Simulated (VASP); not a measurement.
# The (0 1 0) face of SnS in VASP, part 2 of 2

Wanted: how the (0 1 0) face of SnS relaxes, and what it costs to take an electron out. The start is a cell from a database of measured crystal structures.

VASP 6.6.1, plane waves and PAW; the level of theory is named at each step.

So far. Step 6 (The slab in a field, field 0.1): Energy at zero smearing: -36.09855 eV.

The database entry behind the starting cell lists a temperature of 905 K, so it need not match the best structure at ambient conditions.

### 7. The slab in a field, field 0.2

INCAR

```
SYSTEM = SnS
PREC = Normal
ENCUT = 300
EDIFF = 1E-06
NELM = 120
ISMEAR = 0
SIGMA = 0.05
LREAL = .FALSE.
ALGO = Fast
GGA = PS
NBANDS = 49
LORBIT = 11
LWAVE = .FALSE.
LCHARG = .FALSE.
KPAR = 2
IDIPOL = 3
LDIPOL = .TRUE.
DIPOL = 0.5 0.5 0.497
EFIELD = 0.2
LVHAR = .TRUE.
```

POSCAR

```
SnS
1.0
    4.1480000000      0.0000000000      0.0000000000
    0.0000000000      4.1770000000      0.0000000000
    0.0000000000      0.0000000000     24.2069600000
S Sn
4 4
Direct
    0.0000000000      0.2500000000      0.3098282500
    0.0000000000      0.7500000000      0.4530498700
    0.5000000000      0.2500000000      0.5463982708
    0.5000000000      0.7500000000      0.6798648563
    0.5000000000      0.7500000000      0.3245298000
    0.5000000000      0.2500000000      0.4383483100
    0.0000000000      0.7500000000      0.5589627296
    0.0000000000      0.2500000000      0.6676014966
```

KPOINTS

```
Automatic mesh
0
Gamma
7 7 1
0 0 0
```

Potentials, in the order of the species: S and Sn_d (PBE family, release 64).

Launch:

```bash
$ mpirun -np 2 vasp_std
```

The job ended after 48 s (2 MPI ranks of AMD EPYC 9R14 (Zen 4), shared host; peak memory 0.44 GiB).

The planar average of the electrostatic potential oscillates, so the rows of the table below give means over windows of 2.91 Å about each position, cut where the curve ends. Its maxima inside the range that stand out by 2 % of the span (Å: eV): 0.3: 6.13, 9.2: 2.48, 12.1: 1.95, 14.9: 2.13, 18.7: 4.53. Its minima: 7.7: -17.0, 10.8: -17.5, 13.3: -17.8, 16.4: -17.4, 23.6: 3.62.

Zero at the Fermi level. The planar average of the electrostatic potential by height; means over each step:

| height (Å) | planar average of the electrostatic potential (eV) |
| --- | --- |
| 1.46 | 5.87 |
| 4.37 | 5.29 |
| 7.28 | -5.15 |
| 10.19 | -5.88 |
| 13.10 | -6.20 |
| 16.01 | -5.77 |
| 18.91 | 4.27 |
| 21.83 | 3.98 |

Energy at zero smearing: -36.11390 eV.

### 8. Comparing the runs

Times are for 2 MPI ranks of AMD EPYC 9R14 (Zen 4), shared host. The runs compared:

| no. | field | electronic cycles | VBM (eV) | CBM (eV) | gap on the k-mesh (eV) | least direct gap on the k-mesh (eV) | time | memory (GiB) |
| --- | --- | --- | --- | --- | --- | --- | --- | --- |
| 1 | -0.1 | 23 | 0.0558 | 0.5128 | 0.457 | 0.8351 | 43 s | 0.44 |
| 2 | 0.1 | 24 | 0.0478 | 0.5102 | 0.4624 | 0.8463 | 44 s | 0.44 |
| 3 | 0.2 | 26 | 0.0498 | 0.5064 | 0.4566 | 0.8438 | 48 s | 0.44 |

The planar average of the electrostatic potential (-0.1) oscillates, so the rows of the table below give means over windows of 1 Å about each position, cut where the curve ends. Its maxima inside the range that stand out by 2 % of the span (Å: eV): 9.2: 2.42, 12.1: 1.93, 14.9: 2.15, 23.6: 5.44. Its minima: 7.7: -17.1, 10.8: -17.5, 13.3: -17.8, 16.4: -17.4.

The runs together. Planar average of the electrostatic potential against height; means over each step:

| height (Å) | -0.1 (eV) | 0.1 (eV) | 0.2 (eV) |
| --- | --- | --- | --- |
| 0 | 4.34 | 5.42 | 5.94 |
| 1 | 4.32 | 5.45 | 5.99 |
| 2 | 4.42 | 5.35 | 5.79 |
| 3 | 4.52 | 5.25 | 5.59 |
| 4 | 4.62 | 5.15 | 5.39 |
| 5 | 4.67 | 5.01 | 5.16 |
| 6 | 4.09 | 4.26 | 4.32 |
| 7 | -5.31 | -5.23 | -5.21 |
| 8 | -12.3 | -12.2 | -12.2 |
| 9 | 1.21 | 1.27 | 1.27 |
| 10 | -4.90 | -4.86 | -4.87 |
| 11 | -13.5 | -13.5 | -13.5 |
| 12 | 0.534 | 0.566 | 0.555 |
| 13 | -11.3 | -11.3 | -11.3 |
| 14 | -7.69 | -7.67 | -7.69 |
| 15 | 1.03 | 1.03 | 1.01 |
| 16 | -12.5 | -12.5 | -12.5 |
| 17 | -5.05 | -5.06 | -5.10 |
| 18 | 4.22 | 4.11 | 4.04 |
| 19 | 4.93 | 4.66 | 4.50 |
| 20 | 5.07 | 4.60 | 4.34 |
| 21 | 5.17 | 4.50 | 4.15 |
| 22 | 5.27 | 4.40 | 3.95 |
| 23 | 5.37 | 4.30 | 3.75 |
| 24 | 5.27 | 4.41 | 3.96 |

### 9. Derived quantities

This step: slab, PBEsol; plane waves and PAW (VASP 6.6.1).

No new run; the numbers come from the runs before.

Numbers from this step:

| Item | Value |
| --- | --- |
| surface energy, as cut | 0.9228 J/m² |
| relaxation gain | 0.03449 J/m² |
| surface energy, relaxed | 0.8883 J/m² |
| polarisability per area of the slab or monolayer | 0.8757 Å |

VASP counts both for electrons: a positive EFIELD is a field along -c, and a positive dipole, in electrons times A, points along -c. Field, by row:

| EFIELD (eV/Å) | dipole along z (e Å) | energy change (eV) |
| --- | --- | --- |
| -0.1 | -0.11 | -0.005715 |
| 0 | -0.004563 | 0 |
| 0.1 | 0.1008 | -0.004812 |
| 0.2 | 0.2061 | -0.02015 |

The surface energy as cut is the slab's energy at the first step, less 8 times the bulk energy an atom (-4.7565 eV), over twice the area of 17.33 Å².

The polarisability is the slope of the dipole against the field, as a volume for each unit of area.

### 10. Slab, other settings

This step: PBEsol; plane waves and PAW (S, Sn_d) (VASP 6.6.1).

The run is repeated with some settings moved, to see what they change.

Edit INCAR of step 7 so:

```diff
@@ -3,3 +3,3 @@
 ENCUT = 300
-EDIFF = 1E-06
+EDIFF = 1E-05
 NELM = 120
@@ -18,3 +18,6 @@
 DIPOL = 0.5 0.5 0.497
-EFIELD = 0.2
 LVHAR = .TRUE.
+LVACPOTAV = .TRUE.
+MAXMIX = 10
+ISYM = 0
+KSPACING = 0.5
```

POSCAR

```
SnS
1.0
    4.1480000000      0.0000000000      0.0000000000
    0.0000000000      4.1770000000      0.0000000000
    0.0000000000      0.0000000000     24.2069600000
S Sn
4 4
Selective dynamics
Direct
    0.0000000000      0.2500000000      0.3098282500  F F F
    0.0000000000      0.7500000000      0.4530498700  F F F
    0.5000000000      0.2500000000      0.5463982708  T T T
    0.5000000000      0.7500000000      0.6798648563  T T T
    0.5000000000      0.7500000000      0.3245298000  F F F
    0.5000000000      0.2500000000      0.4383483100  F F F
    0.0000000000      0.7500000000      0.5589627296  T T T
    0.0000000000      0.2500000000      0.6676014966  T T T
```

KPOINTS is that of step 7.

Launch:

```bash
$ mpirun -np 2 vasp_std
```

It took 59 s on 2 MPI ranks; peak memory 0.52 GiB; 1.9 min of CPU time.

Settings moved on purpose: MAXMIX = 10 and ISYM = 0. The run ended without an error; the comparison shows what it cost.

Against the run that it repeats, EDIFF and NBANDS also differ.

The two runs compared:

| quantity | this run | the run it repeats | difference |
| --- | --- | --- | --- |
| energy at zero smearing (eV) | -36.094 | -36.094 | 3.2e-5 |
| free energy (TOTEN) (eV) | -36.094 | -36.094 | 3.2e-5 |
| Fermi energy (eV) | 0.2997 | 0.2787 | 0.0210 |
| electronic cycles | 21 | 24 | -3 |

The energy stays within 0.1 meV an atom.

### 11. What came out

```yaml
surface_energy_relaxed: 0.888 J/m²
surface_energy_as_cut: 0.923 J/m²
work_function_of_the_clean_slab: 4.84 eV
polarisability_per_area_of_the_slab_or_monolayer: 0.876 Å
```

What this shows: The work function is 4.84 eV at the upper face and 4.89 eV at the lower, which was held as cut. The surface costs 0.89 J/m²; for a metal this figure can move by about 0.1 J/m² with the k mesh. Relaxing the upper layers lowers the surface energy from 0.92 to 0.89 J/m². The value as cut is the mean over both faces, and the gain of the relaxation is booked to the faces that were free. The atom that ends on top (S) moved inwards by 0.25 Å. The cell in the plane was kept as given and was not relaxed here.

[Lines on the potential files, build, host, timing and source positions are cut from VASP's logs without a mark.]

[Logs are printed without paths, hosts, clocks, repeated set-up lines and the standing remarks that a program may print on its own settings, such as how far it seeks lower states.]

[Hosts, paths, dates, database ids (printed as entryN), source tags and the programs' standing remarks are cut or masked in the printed files.]

[Runs that stopped without an error message from VASP are left out.]

[In band tables of VASP the shares of atoms and orbitals are scaled to a sum of 1 inside the atoms' spheres.]
